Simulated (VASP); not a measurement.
# BaScO3 (Pm-3m) in VASP: notebook

The runs below take BaScO3 through single point, relaxation of cell and atoms, with PBEsol+D3(BJ), PBEsol, BLYP+D3(BJ).

Program: VASP 6.6.1. These are calculated values, not measurements. Logs are shortened: lines on timing, memory, paths and dates and some standing lists are left out, and cuts for length are marked.

## Step 1: The cell of the first run

It takes space group Pm-3m (No. 221, cubic). The conventional cell has a = 4.114 Å, b = 4.114 Å, c = 4.114 Å, α = 90.00°, β = 90.00°, γ = 90.00°. Ba (site symmetry m-3m) has 12 O at 2.91 Å and 8 Sc at 3.56 Å within 3.8 Å. Sc (site symmetry m-3m) has 6 O at 2.06 Å within 2.7 Å. O (site symmetry 4/mmm) has 2 Sc at 2.06 Å within 2.7 Å.

## Step 2: Single point, PBEsol+D3(BJ)

INCAR reads:

```
PREC     = Accurate       # precision mode
ENCUT    = 520            # plane-wave cutoff, eV
EDIFF    = 1E-6           # SCF threshold, eV
ISMEAR   = 1              # smearing method
SIGMA    = 0.1            # smearing width, eV
LREAL    = F              # projectors in reciprocal space
LASPH    = T              # aspherical terms in the spheres
NELM     = 80             # most SCF steps
ALGO     = Normal         # electronic algorithm
ISIF     = 2              # what is computed and relaxed
LWAVE    = F              # write WAVECAR
LCHARG   = F              # write CHGCAR
GGA      = PS             # functional
IVDW     = 12             # dispersion correction
NBANDS   = 28             # bands
```

KPOINTS reads:

```
regular mesh
0
Gamma
  6 6 6
```

POSCAR reads:

```
BaScO3
1.0
    4.1143900792      0.0000000000      0.0000000000
    0.0000000000      4.1143900792      0.0000000000
    0.0000000000      0.0000000000      4.1143900792
Ba Sc O
1 1 3
Direct
    0.0000000000      0.0000000000      0.0000000000
    0.5000000000      0.5000000000      0.5000000000
    0.5000000000      0.5000000000      0.0000000000
    0.0000000000      0.5000000000      0.5000000000
    0.5000000000      0.0000000000      0.5000000000
```

Potentials or basis: VASP PAW PBE potentials, release 64 (Ba_sv, Sc_sv, O).

Launch:

```
> cat potpaw_PBE.64/Ba_sv/POTCAR potpaw_PBE.64/Sc_sv/POTCAR potpaw_PBE.64/O/POTCAR > POTCAR
> mpirun -np 1 vasp_std > vasp.out
```

OUTCAR:

```text
PREC = Accurate
   ENCUT = 520
   EDIFF = 1E-6
   ISMEAR = 1
   LREAL = F
   LASPH = T
   NELM = 80
   ISIF = 2
   GGA = PS
   IVDW = 12
 IVDW          = 12

 ion  position               nearest neighbor table
   1  0.000  0.000  0.000-   3 2.91   4 2.91   5 2.91   4 2.91   5 2.91   3 2.91   4 2.91   4 2.91
                             3 2.91   5 2.91   5 2.91   3 2.91   2 3.56   2 3.56   2 3.56   2 3.56
   2  0.500  0.500  0.500-   3 2.06   4 2.06   5 2.06   3 2.06   5 2.06   4 2.06   1 3.56   1 3.56
                             1 3.56   1 3.56   1 3.56   1 3.56   1 3.56   1 3.56
   3  0.500  0.500  0.000-   2 2.06   2 2.06   1 2.91   1 2.91   1 2.91   1 2.91
   4  0.000  0.500  0.500-   2 2.06   2 2.06   1 2.91   1 2.91   1 2.91   1 2.91
   5  0.500  0.000  0.500-   2 2.06   2 2.06   1 2.91   1 2.91   1 2.91   1 2.91

  LATTYP: Found a simple cubic cell.
 ALAT       =     4.1143900792

  Lattice vectors:

 A1 = (   4.1143900792,   0.0000000000,   0.0000000000)
 A2 = (   0.0000000000,   4.1143900792,   0.0000000000)
 A3 = (   0.0000000000,   0.0000000000,   4.1143900792)

Analysis of symmetry for initial positions (statically):
=====================================================================
 Subroutine PRICEL returns:
 Original cell was already a primitive cell.

 Routine SETGRP: Setting up the symmetry group for a
 simple cubic supercell.

 Subroutine GETGRP returns: Found 48 space group operations
 (whereof 48 operations were pure point group operations)
 out of a pool of 48 trial point group operations.

The static configuration has the point symmetry O_h .

Analysis of symmetry for dynamics (positions and initial velocities):
=====================================================================
 Subroutine PRICEL returns:
 Original cell was already a primitive cell.

 Routine SETGRP: Setting up the symmetry group for a
 simple cubic supercell.

 Subroutine GETGRP returns: Found 48 space group operations
 (whereof 48 operations were pure point group operations)
 out of a pool of 48 trial point group operations.

The dynamic configuration has the point symmetry O_h .

 Subroutine INISYM returns: Found 48 space group operations
 (whereof 48 operations are pure point group operations),
 and found     1 'primitive' translations

----------------------------------------------------------------------------------------

                                     Primitive cell

  volume of cell :      69.6492

  direct lattice vectors                    reciprocal lattice vectors
     4.114390079  0.000000000  0.000000000     0.243049390  0.000000000  0.000000000
     0.000000000  4.114390079  0.000000000     0.000000000  0.243049390  0.000000000
     0.000000000  0.000000000  4.114390079     0.000000000  0.000000000  0.243049390

  length of vectors
     4.114390079  4.114390079  4.114390079     0.243049390  0.243049390  0.243049390

  position of ions in fractional coordinates (direct lattice)
     0.000000000  0.000000000  0.000000000
     0.500000000  0.500000000  0.500000000
     0.500000000  0.500000000  0.000000000
     0.000000000  0.500000000  0.500000000
     0.500000000  0.000000000  0.500000000

  ion indices of the primitive-cell ions
   primitive index   ion index
                 1           1
                 2           2
                 3           3
                 4           4
                 5           5

----------------------------------------------------------------------------------------

 KPOINTS: regular mesh

Automatic generation of k-mesh.
 Grid dimensions read from file:
 generate k-points for:    6    6    6

 Generating k-lattice:

  Cartesian coordinates                     Fractional coordinates (reciprocal lattice)
     0.040508232  0.000000000  0.000000000     0.166666667  0.000000000  0.000000000
     0.000000000  0.040508232  0.000000000     0.000000000  0.166666667  0.000000000
     0.000000000  0.000000000  0.040508232     0.000000000  0.000000000  0.166666667

  Length of vectors
     0.040508232  0.040508232  0.040508232

  Shift w.r.t. Gamma in fractional coordinates (k-lattice)
     0.000000000  0.000000000  0.000000000

 Subroutine IBZKPT returns following result:
 ===========================================

 Found     20 irreducible k-points:

 Following reciprocal coordinates:
            Coordinates               Weight
  0.000000  0.000000  0.000000      1.000000
  0.166667  0.000000  0.000000      6.000000
  0.333333  0.000000  0.000000      6.000000
  0.500000  0.000000  0.000000      3.000000
  0.166667  0.166667  0.000000     12.000000
  0.333333  0.166667  0.000000     24.000000
[... 12 lines left out ...]
  0.500000  0.500000  0.333333      6.000000
  0.500000  0.500000  0.500000      1.000000
   k-points           NKPTS =     20   k-points in BZ     NKDIM =     20   number of bands    NBANDS=     28
   number of dos      NEDOS =    301   number of ions     NIONS =      5
   total plane-waves  NPLWV =  32768
   dimension x,y,z NGX =    32 NGY =   32 NGZ =   32
   dimension x,y,z NGXF=    64 NGYF=   64 NGZF=   64
   ions per type =               1   1   3
   NGX,Y,Z   is equivalent  to a cutoff of  12.93, 12.93, 12.93 a.u.
   NGXF,Y,Z  is equivalent  to a cutoff of  25.86, 25.86, 25.86 a.u.
 SYSTEM =  unknown system
   PREC   = accura    normal or accurate (medium, high low for compatibility)
   ISTART =      0    job   : 0-new  1-cont  2-samecut
   ICHARG =      2    charge: 1-file 2-atom 10-const
   ISPIN  =      1    spin polarized calculation?
   LNONCOLLINEAR =      F non collinear calculations
   LSORBIT =      F    spin-orbit coupling
   LASPH  =      T    aspherical Exc in radial PAW
   ENCUT  =  520.0 eV  38.22 Ry    6.18 a.u.   7.65  7.65  7.65*2*pi/ulx,y,z
   NELM   =     80;   NELMIN=  2; NELMDL= -5     # of ELM steps
   EDIFF  = 0.1E-05   stopping-criterion for ELM
   LREAL  =      F    real-space projection
   EDIFFG = 0.1E-04   stopping-criterion for IOM
   NSW    =      0    number of steps for IOM
   IBRION =     -1    ionic relax: 0-MD 1-quasi-New 2-CG
   NFREE  =      0    steps in history (QN), initial steepest desc. (CG)
   ISIF   =      2    stress and relaxation
   ISYM   =      2    0-nonsym 1-usesym 2-fastsym
   POTIM  = 0.5000    time-step for ionic-motion
   TEBEG  =    0.0;   TEEND  =   0.0 temperature during run
   PSTRESS=    0.0 pullay stress
   NELECT =      39.0000    total number of electrons
   NUPDOWN=      -1.0000    fix difference up-down
   EMIN   =  10.00;   EMAX   =-10.00  energy-range for DOS
   EFERMI =   0.00;   METHOD = LEGACY
   ISMEAR =     1;   SIGMA  =   0.10  broadening in eV -4-tet -1-fermi 0-gaus
   EFERMI_NEDOS =   21; number of points for ismear=-14 and -15
   IALGO  =     38    algorithm
   IMIX   =      4    mixing-type and parameters
     AMIX     =   0.40;   BMIX     =  1.00
     AMIX_MAG =   1.60;   BMIX_MAG =  1.00
  volume/ion in A,a.u.               =      13.93        94.00
  Fermi-wavevector in a.u.,A,eV,Ry     =   1.349349  2.549900 24.772702  1.820742
  Thomas-Fermi vector in A             =   2.476943
   LORBIT       =      0    0 simple, 1 ext, 2 COOP (PROOUT), +10 PAW based schemes
   GGA     = PS    functional components
   LHFCALC =     F    Hartree Fock is set to
   AEXX    =    0.0000 exact exchange contribution
   IVDW    =    12    specifies the selected vdW correction
   LEPSILON=     F    determine dielectric tensor
   LRPA    =     F    only Hartree local field effects (RPA)
 non-spin polarized calculation
 Methfessel and Paxton  Order N= 1 SIGMA  =   0.10
  energy-cutoff  :      520.00
  volume of cell :       69.65
 maximum number of plane-waves:      1924
 NGX is ok and might be reduce to    32
   NGX = 15   NGY = 15   NGZ = 15

 number of electron      39.0000016 magnetization

 Free energy of the ion-electron system (eV)
  ---------------------------------------------------
  ext. energy  EPLUGINS =         0.00000000
  ---------------------------------------------------
  free energy    TOTEN  =       -38.53057040 eV

  energy without entropy =      -38.52418739  energy(sigma->0) =      -38.52844273

 E-fermi :   1.8901     XC(G=0): -11.0484

 val. band max:        1.8827503783   @ k =   0.3333   0.0000   0.0000
 cond. band min:       1.8985434732   @ k =   0.3333   0.3333   0.3333
 fundamental gap:      0.0157930949
 Fermi energy:         1.8900975909

 k-point     1 :       0.0000    0.0000    0.0000
  band No.  band energies     occupation
      1     -44.0550      2.00000
      2     -22.9237      2.00000
      3     -22.9237      2.00000
      4     -22.9237      2.00000
      5     -22.8052      2.00000
      6     -14.2032      2.00000
[... 20 lines left out ...]
     27       9.4799      0.00000
     28       9.4799      0.00000

 k-point     2 :       0.1667    0.0000    0.0000
  band No.  band energies     occupation
      1     -44.0543      2.00000
      2     -23.0203      2.00000
      3     -22.9224      2.00000
      4     -22.9224      2.00000
      5     -22.7337      2.00000
      6     -14.2050      2.00000
[... 20 lines left out ...]
     27       9.4819      0.00000
     28      10.0519      0.00000

 k-point     3 :       0.3333    0.0000    0.0000
  band No.  band energies     occupation
      1     -44.0529      2.00000
      2     -23.1444      2.00000
      3     -22.9199      2.00000
      4     -22.9199      2.00000
      5     -22.6570      2.00000
      6     -14.2985      2.00000
[... 20 lines left out ...]
     27      10.2225      0.00000
     28      10.3963      0.00000

 k-point     4 :       0.5000    0.0000    0.0000
  band No.  band energies     occupation
      1     -44.0522      2.00000
      2     -23.1966      2.00000
      3     -22.9186      2.00000
      4     -22.9186      2.00000
      5     -22.6269      2.00000
      6     -14.3634      2.00000
[... 454 lines left out ...]
     27      10.7918      0.00000
     28      11.5939      0.00000

 k-point    19 :       0.5000    0.5000    0.3333
  band No.  band energies     occupation
      1     -44.0474      2.00000
      2     -23.0914      2.00000
      3     -23.0914      2.00000
      4     -23.0469      2.00000
      5     -22.6420      2.00000
      6     -13.3513      2.00000
[... 20 lines left out ...]
     27      11.1026      0.00000
     28      11.9814      0.00000

 k-point    20 :       0.5000    0.5000    0.5000
  band No.  band energies     occupation
      1     -44.0467      2.00000
      2     -23.0895      2.00000
      3     -23.0895      2.00000
      4     -23.0895      2.00000
      5     -22.6302      2.00000
      6     -13.1596      2.00000
[... 20 lines left out ...]
     27      11.8484      0.00000
     28      11.8484      0.00000

------------------------ aborting loop because EDIFF is reached ----------------------------------------

 Edisp (eV)   -1.19104

 E8    (eV) :    -0.8287

  FORCE on cell =-STRESS in cart. coord.  units (eV):
  Direction    XX          YY          ZZ          XY          YZ          ZX
  --------------------------------------------------------------------------------------
  -------------------------------------------------------------------------------------
  Total       0.70117     0.70117     0.70117    -0.00000     0.00000    -0.00000
  in kB      16.12947    16.12947    16.12947    -0.00000     0.00000    -0.00000
  external pressure =       16.13 kB  Pullay stress =        0.00 kB

 VOLUME and BASIS-vectors are now :
 -----------------------------------------------------------------------------
  energy-cutoff  :      520.00
  volume of cell :       69.65
      direct lattice vectors                 reciprocal lattice vectors
     4.114390079  0.000000000  0.000000000     0.243049390  0.000000000  0.000000000
     0.000000000  4.114390079  0.000000000     0.000000000  0.243049390  0.000000000
     0.000000000  0.000000000  4.114390079     0.000000000  0.000000000  0.243049390

 POSITION                                       TOTAL-FORCE (eV/Angst)
 -----------------------------------------------------------------------------------
      0.00000      0.00000      0.00000         0.000000      0.000000      0.000000
      2.05720      2.05720      2.05720         0.000000      0.000000      0.000000
      2.05720      2.05720      0.00000         0.000000      0.000000      0.000000
      0.00000      2.05720      2.05720         0.000000      0.000000      0.000000
      2.05720      0.00000      2.05720         0.000000      0.000000      0.000000
 -----------------------------------------------------------------------------------
    total drift:                                0.000000     -0.000000     -0.000000

  FREE ENERGIE OF THE ION-ELECTRON SYSTEM (eV)
  ---------------------------------------------------
  free  energy   TOTEN  =       -39.7216123238 eV

  energy  without entropy=      -39.7152293170  energy(sigma->0) =      -39.71948465
```

Wall time 63 s (1 thread of Intel Xeon 8259CL, shared host); peak memory 0.21 GiB.

What came out:

```yaml
Free_energy: -39.7216 eV
Pressure: 1.6 GPa
Band_gap_on_the_k_mesh: zero (an odd number of electrons rules out a gap without spin polarisation)
Dispersion_energy_per_atom: -0.238 eV
```

Caveat: the PAW data sets were made with another functional, which shifts forces and pressure a little; spin-orbit coupling is left out, which moves the levels of the heavy elements; an odd number of electrons without spin polarisation forces a metal; a magnetic or distorted state may lie lower.

## Step 3: Single point, PBEsol

This run uses another cell than the first one, of 14.23 Å³/atom.

INCAR reads:

```
SYSTEM = BaScO3
PREC = Accurate ; ENCUT = 520
EDIFF = 1E-6 ; ISMEAR = 1
SIGMA = 0.1 ; LREAL = .False.
LASPH = .True. ; NELM = 60
ALGO = Normal ; ISIF = 2
LWAVE = .False. ; LCHARG = .True.
GGA = PS ; LELF = .True.
LVHAR = .True. ; NBANDS = 28
```

KPOINTS reads:

```
Automatic mesh
0
Gamma
  6 6 6
  0 0 0
```

Edit POSCAR of step 2 so:

```diff
@@ -2,5 +2,5 @@
 1.0
-    4.1143900792      0.0000000000      0.0000000000
-    0.0000000000      4.1143900792      0.0000000000
-    0.0000000000      0.0000000000      4.1143900792
+    4.1441852796      0.0000000000      0.0000000000
+    0.0000000000      4.1441852796      0.0000000000
+    0.0000000000      0.0000000000      4.1441852796
 Ba Sc O
```

Potentials or basis: VASP PAW PBE potentials, release 64 (Ba_sv, Sc_sv, O).

Launch:

```
> cat potpaw_PBE.64/Ba_sv/POTCAR potpaw_PBE.64/Sc_sv/POTCAR potpaw_PBE.64/O/POTCAR > POTCAR
> mpirun -np 1 vasp_std > vasp.out
```

Run time: 58 s. Hardware: 1 thread of Intel Xeon 8259CL, shared host; peak memory 0.2 GiB.

The run converged. Its results:

```
Free energy            : -38.5601 eV
Pressure               : 1.5 GPa
Band gap on the k mesh : zero (an odd number of electrons rules out a gap without spin polarisation)
```

Levels at points of the mesh, in eV from the Fermi level:
```csv
k point,band 17,band 18,band 19,band 20,band 21,band 22
"(0.00, 0.00, 0.00)",-0.67,0.25,0.25,0.25,4.52,4.52
"(0.50, 0.00, 0.00)",-1.14,-1.14,-0.10,-0.10,4.98,6.38
"(0.50, 0.50, 0.00)",-0.69,-0.60,-0.60,0.19,6.34,6.34
"(0.50, 0.50, 0.50)",-1.83,0.27,0.27,0.27,6.59,6.59
```

Caveat: the PAW data sets were made with another functional, which shifts forces and pressure a little; spin-orbit coupling is left out, which moves the levels of the heavy elements; an odd number of electrons without spin polarisation forces a metal; a magnetic or distorted state may lie lower.

## Step 4: Single point, BLYP+D3(BJ)

This run uses another cell than the first one, of 14.63 Å³/atom.

INCAR reads:

```
PREC = Accurate
ENCUT = 520
EDIFF = 1E-6
ISMEAR = 1
SIGMA = 0.1
LREAL = False
LASPH = True
NELM = 100
ALGO = Normal
ISIF = 2
LWAVE = False
LCHARG = False
GGA = B5
ALDAX = 1.0
AGGAX = 1.0
AGGAC = 1.0
ALDAC = 0.0
IVDW = 12
VDW_S6 = 1.0
VDW_S8 = 2.6996
VDW_A1 = 0.4298
VDW_A2 = 4.2359
NBANDS = 28
```

KPOINTS reads:

```
regular mesh
0
Gamma
  6 6 6
```

Edit POSCAR of step 3 so:

```diff
@@ -2,5 +2,5 @@
 1.0
-    4.1441852796      0.0000000000      0.0000000000
-    0.0000000000      4.1441852796      0.0000000000
-    0.0000000000      0.0000000000      4.1441852796
+    4.1823960533      0.0000000000      0.0000000000
+    0.0000000000      4.1823960533      0.0000000000
+    0.0000000000      0.0000000000      4.1823960533
 Ba Sc O
```

Launch:

```
> cat potpaw_PBE.64/Ba_sv/POTCAR potpaw_PBE.64/Sc_sv/POTCAR potpaw_PBE.64/O/POTCAR > POTCAR
> mpirun -np 1 vasp_std > vasp.out
```

Run time: 94 s. Hardware: 1 thread of Intel Xeon 8259CL, shared host; peak memory 0.21 GiB.

It converged, with:

- Free energy: -37.9876 eV
- Pressure: 1.3 GPa
- Band gap on the k mesh: zero (an odd number of electrons rules out a gap without spin polarisation)
- Dispersion energy per atom: -0.526 eV

Levels at points of the mesh, in eV from the Fermi level:
| k point | band 16 | band 17 | band 18 | band 19 | band 20 | band 21 | band 22 | band 23 |
| --- | --- | --- | --- | --- | --- | --- | --- | --- |
| (0.00, 0.00, 0.00) | -0.62 | -0.62 | 0.21 | 0.21 | 0.21 | 4.56 | 4.56 | 4.56 |
| (0.50, 0.00, 0.00) | -1.26 | -1.07 | -1.07 | -0.12 | -0.12 | 4.94 | 6.19 | 6.19 |
| (0.50, 0.50, 0.00) | -1.69 | -0.69 | -0.58 | -0.58 | 0.18 | 6.16 | 6.16 | 6.71 |
| (0.50, 0.50, 0.50) | -1.77 | -1.77 | 0.26 | 0.26 | 0.26 | 6.69 | 6.69 | 6.69 |

Caveat: the PAW data sets were made with another functional, which shifts forces and pressure a little; spin-orbit coupling is left out, which moves the levels of the heavy elements; an odd number of electrons without spin polarisation forces a metal; a magnetic or distorted state may lie lower.

[end of part 1 of 2]
